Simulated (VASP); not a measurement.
# LaIr2 (Fd-3m) in VASP: further runs, part 2 of 2

VASP 6.6.1. The steps go on from the part before.

**3. Single point, r2SCAN**

This run uses another cell than the first one, of 17.91 Å³/atom.

Input file POSCAR:

```
LaIr2
1.0
    0.0000000000      3.7731393400      3.7731393400
    3.7731393400      0.0000000000      3.7731393400
    3.7731393400      3.7731393400      0.0000000000
La Ir
2 4
Direct
    0.0000000000      0.0000000000      0.0000000000
    0.2500000000      0.2500000000      0.2500000000
    0.6250000000      0.6250000000      0.6250000000
    0.1250000000      0.6250000000      0.6250000000
    0.6250000000      0.6250000000      0.1250000000
    0.6250000000      0.1250000000      0.6250000000
```

Input file INCAR.step1:

```
ALGO     = Normal         # electronic algorithm
EDIFF    = 1E-4           # SCF threshold, eV
ENCUT    = 520            # plane-wave cutoff, eV
GGA      = PE             # functional
ISMEAR   = -1             # smearing method
LASPH    = T              # aspherical terms in the spheres
LCHARG   = F              # write CHGCAR
LREAL    = F              # projectors in reciprocal space
LWAVE    = T              # write WAVECAR
NBANDS   = 38             # bands
NELM     = 60             # most SCF steps
PREC     = Accurate       # precision mode
SIGMA    = 0.1            # smearing width, eV
```

Input file INCAR.step2:

```
ALGO     = Normal         # electronic algorithm
EDIFF    = 1E-6           # SCF threshold, eV
ENCUT    = 520            # plane-wave cutoff, eV
ISIF     = 2              # what is computed and relaxed
ISMEAR   = -1             # smearing method
ISTART   = 1            
LASPH    = T              # aspherical terms in the spheres
LCHARG   = F              # write CHGCAR
LMIXTAU  = T            
LREAL    = F              # projectors in reciprocal space
LWAVE    = F              # write WAVECAR
METAGGA  = R2SCAN         # meta-GGA
NBANDS   = 38             # bands
NELM     = 60             # most SCF steps
PREC     = Accurate       # precision mode
SIGMA    = 0.1            # smearing width, eV
```

Input file KPOINTS:

```
k-points
0
Gamma
  8 8 8
```

Potentials or basis: VASP PAW PBE potentials, release 64 (La, Ir).

Run with:

```sh
> cat potpaw_PBE.64/La/POTCAR potpaw_PBE.64/Ir/POTCAR > POTCAR
> cp INCAR.step1 INCAR
> mpirun -np 1 vasp_std > vasp.out
> cp INCAR.step2 INCAR
> mpirun -np 1 vasp_std > vasp.out
```

Wall time 13 min (1 thread of Oxide Virtual Turin-like, shared host); peak memory 0.3 GiB.

Results (log left out):

| Quantity | Value |
| --- | --- |
| Free energy | -273.5750 eV |
| Pressure | 13.9 GPa |
| Band gap on the k mesh | zero (bands 29 and 30 overlap by 1.38 eV) |

Levels at points of the mesh, in eV from the Fermi level:
```csv
k point,band 27,band 28,band 29,band 30,band 31,band 32
"(0.00, 0.00, 0.00)",-0.74,-0.74,0.80,0.80,0.80,0.95
"(0.50, 0.00, 0.00)",-0.97,-0.28,-0.28,0.75,0.75,1.19
"(0.50, 0.50, 0.00)",-0.70,-0.70,-0.58,-0.58,1.26,1.26
```

Caveat: the cell stands under pressure; the PAW data sets were made with another functional, which shifts forces and pressure a little; spin-orbit coupling is left out, which moves the levels of the heavy elements.

**4. Single point, r2SCAN**

This run uses another cell than the first one, of 18.29 Å³/atom.

Changes to POSCAR since step 3:

```diff
@@ -2,5 +2,5 @@
 1.0
-    0.0000000000      3.7731393400      3.7731393400
-    3.7731393400      0.0000000000      3.7731393400
-    3.7731393400      3.7731393400      0.0000000000
+    0.0000000000      3.7997116200      3.7997116200
+    3.7997116200      0.0000000000      3.7997116200
+    3.7997116200      3.7997116200      0.0000000000
 La Ir
```

Input file INCAR.step1:

```
SYSTEM = LaIr2
ALGO = Normal
EDIFF = 1E-4
ENCUT = 520
GGA = PE
ISMEAR = -1
LASPH = .TRUE.
LCHARG = .FALSE.
LREAL = .FALSE.
LWAVE = .TRUE.
NBANDS = 38
NELM = 80
PREC = Accurate
SIGMA = 0.1
```

Input file INCAR.step2:

```
SYSTEM = LaIr2
ALGO = Normal
EDIFF = 1E-7
ENCUT = 520
ISIF = 2
ISMEAR = -1
ISTART = 1
LASPH = .TRUE.
LCHARG = .FALSE.
LMIXTAU = .TRUE.
LREAL = .FALSE.
LWAVE = .FALSE.
METAGGA = R2SCAN
NBANDS = 38
NELM = 80
PREC = Accurate
SIGMA = 0.1
```

Input file KPOINTS:

```
k-points
0
G
  8 8 8
  0 0 0
```

Run with:

```sh
> cat potpaw_PBE.64/La/POTCAR potpaw_PBE.64/Ir/POTCAR > POTCAR
> cp INCAR.step1 INCAR
> mpirun -np 1 vasp_std > vasp.out
> cp INCAR.step2 INCAR
> mpirun -np 1 vasp_std > vasp.out
```

Wall time 16 min (1 thread of Oxide Virtual Turin-like, shared host); peak memory 0.3 GiB.

It converged, with:

```yaml
Free_energy: -273.7372 eV
Pressure: 8.9 GPa
Band_gap_on_the_k_mesh: zero (bands 29 and 30 overlap by 1.33 eV)
```

Levels at points of the mesh, in eV from the Fermi level:
```tsv
k point	band 26	band 27	band 28	band 29	band 30	band 31	band 32	band 33
(0.00, 0.00, 0.00)	-0.82	-0.72	-0.72	0.76	0.76	0.76	0.92	2.35
(0.50, 0.00, 0.00)	-0.94	-0.94	-0.28	-0.28	0.77	0.77	1.17	2.35
(0.50, 0.50, 0.00)	-2.06	-0.68	-0.68	-0.56	-0.56	1.22	1.22	2.35
```

Caveat: the cell stands under pressure; the PAW data sets were made with another functional, which shifts forces and pressure a little; spin-orbit coupling is left out, which moves the levels of the heavy elements.

**5. Single point, r2SCAN**

This run uses another cell than the first one, of 18.67 Å³/atom.

Changes to POSCAR since step 4:

```diff
@@ -2,5 +2,5 @@
 1.0
-    0.0000000000      3.7997116200      3.7997116200
-    3.7997116200      0.0000000000      3.7997116200
-    3.7997116200      3.7997116200      0.0000000000
+    0.0000000000      3.8259173600      3.8259173600
+    3.8259173600      0.0000000000      3.8259173600
+    3.8259173600      3.8259173600      0.0000000000
 La Ir
```

Input file INCAR.step1:

```
PREC     = Accurate       # precision mode
ENCUT    = 520            # plane-wave cutoff, eV
ISMEAR   = -1             # smearing method
SIGMA    = 0.1            # smearing width, eV
LREAL    = False          # projectors in reciprocal space
LASPH    = True           # aspherical terms in the spheres
NELM     = 60             # most SCF steps
NBANDS   = 38             # bands
GGA      = PE             # functional
ALGO     = Normal         # electronic algorithm
EDIFF    = 1E-4           # SCF threshold, eV
LWAVE    = True           # write WAVECAR
LCHARG   = False          # write CHGCAR
```

Input file INCAR.step2:

```
PREC     = Accurate       # precision mode
ENCUT    = 520            # plane-wave cutoff, eV
EDIFF    = 1E-7           # SCF threshold, eV
ISMEAR   = -1             # smearing method
SIGMA    = 0.1            # smearing width, eV
LREAL    = False          # projectors in reciprocal space
LASPH    = True           # aspherical terms in the spheres
NELM     = 60             # most SCF steps
ALGO     = Normal         # electronic algorithm
ISIF     = 2              # what is computed and relaxed
LWAVE    = False          # write WAVECAR
LCHARG   = False          # write CHGCAR
METAGGA  = R2SCAN         # meta-GGA
LMIXTAU  = True         
NBANDS   = 38             # bands
ISTART   = 1
```

Input file KPOINTS:

```
regular mesh
0
Gamma
  8 8 8
```

Run with:

```sh
> cat potpaw_PBE.64/La/POTCAR potpaw_PBE.64/Ir/POTCAR > POTCAR
> cp INCAR.step1 INCAR
> mpirun -np 1 vasp_std > vasp.out
> cp INCAR.step2 INCAR
> mpirun -np 1 vasp_std > vasp.out
```

Wall time 17 min (1 thread of Oxide Virtual Turin-like, shared host); peak memory 0.31 GiB.

It converged, with:

```yaml
Free_energy: -273.8319 eV
Pressure: 4.4 GPa
Band_gap_on_the_k_mesh: zero (bands 29 and 30 overlap by 1.28 eV)
```

Levels at points of the mesh, in eV from the Fermi level:
| k point | band 27 | band 28 | band 29 | band 30 | band 31 | band 32 |
| --- | --- | --- | --- | --- | --- | --- |
| (0.00, 0.00, 0.00) | -0.70 | -0.70 | 0.73 | 0.73 | 0.73 | 0.90 |
| (0.50, 0.00, 0.00) | -0.91 | -0.28 | -0.28 | 0.79 | 0.79 | 1.14 |
| (0.50, 0.50, 0.00) | -0.66 | -0.66 | -0.55 | -0.55 | 1.18 | 1.18 |

Caveat: the cell stands under pressure; the PAW data sets were made with another functional, which shifts forces and pressure a little; spin-orbit coupling is left out, which moves the levels of the heavy elements.

**6. Single point, r2SCAN**

Changes to POSCAR since step 5:

```diff
@@ -2,5 +2,5 @@
 1.0
-    0.0000000000      3.8259173600      3.8259173600
-    3.8259173600      0.0000000000      3.8259173600
-    3.8259173600      3.8259173600      0.0000000000
+    0.0000000000      3.8517689300      3.8517689300
+    3.8517689300      0.0000000000      3.8517689300
+    3.8517689300      3.8517689300      0.0000000000
 La Ir
```

INCAR.step1 is that of step 5.

Changes to INCAR.step2 since step 5:

```diff
@@ -2,3 +2,3 @@
 ENCUT    = 520            # plane-wave cutoff, eV
-EDIFF    = 1E-7           # SCF threshold, eV
+EDIFF    = 1E-6           # SCF threshold, eV
 ISMEAR   = -1             # smearing method
```

KPOINTS is that of step 5.

Potentials or basis: VASP PAW PBE potentials, release 64 (La, Ir).

Run with:

```sh
> cat potpaw_PBE.64/La/POTCAR potpaw_PBE.64/Ir/POTCAR > POTCAR
> cp INCAR.step1 INCAR
> mpirun -np 1 vasp_std > vasp.out
> cp INCAR.step2 INCAR
> mpirun -np 1 vasp_std > vasp.out
```

Run time: 19 min. Hardware: 1 thread of Oxide Virtual Turin-like, shared host; peak memory 0.33 GiB.

It converged, with:

```yaml
Free_energy: -273.8664 eV
Pressure: 0.4 GPa
Band_gap_on_the_k_mesh: zero (bands 29 and 30 overlap by 1.23 eV)
```

Levels at points of the mesh, in eV from the Fermi level:
| k point | band 27 | band 28 | band 29 | band 30 | band 31 | band 32 |
| --- | --- | --- | --- | --- | --- | --- |
| (0.00, 0.00, 0.00) | -0.69 | -0.69 | 0.70 | 0.70 | 0.70 | 0.89 |
| (0.50, 0.00, 0.00) | -0.89 | -0.28 | -0.28 | 0.80 | 0.80 | 1.12 |
| (0.50, 0.50, 0.00) | -0.65 | -0.65 | -0.54 | -0.54 | 1.14 | 1.14 |

Caveat: the PAW data sets were made with another functional, which shifts forces and pressure a little; spin-orbit coupling is left out, which moves the levels of the heavy elements.

**7. Summary**

```csv
cell,k mesh,gap on the mesh (eV),pressure (GPa)
"a = 5.447 Å, angles 60.0°, 6 atoms",7 × 7 × 7,none,0.4
"a = 5.336 Å, angles 60.0°, 6 atoms",8 × 8 × 8,none,13.9
"a = 5.374 Å, angles 60.0°, 6 atoms",8 × 8 × 8,none,8.9
"a = 5.411 Å, angles 60.0°, 6 atoms",8 × 8 × 8,none,4.4
"a = 5.447 Å, angles 60.0°, 6 atoms",8 × 8 × 8,none,0.4
```

Alike in all rows: task single point; level r2SCAN; potentials or basis VASP PAW PBE potentials, release 64 (La, Ir); no spin polarisation; cutoff (eV) 520; smearing fermi-dirac 0.1 eV.

Caveats: the PAW data sets were made with another functional, which shifts forces and pressure a little; spin-orbit coupling is left out, which moves the levels of the heavy elements; the cell stands under pressure (at least some runs).

Total energies depend on the potentials used, so only differences within one code and one set of settings carry meaning.
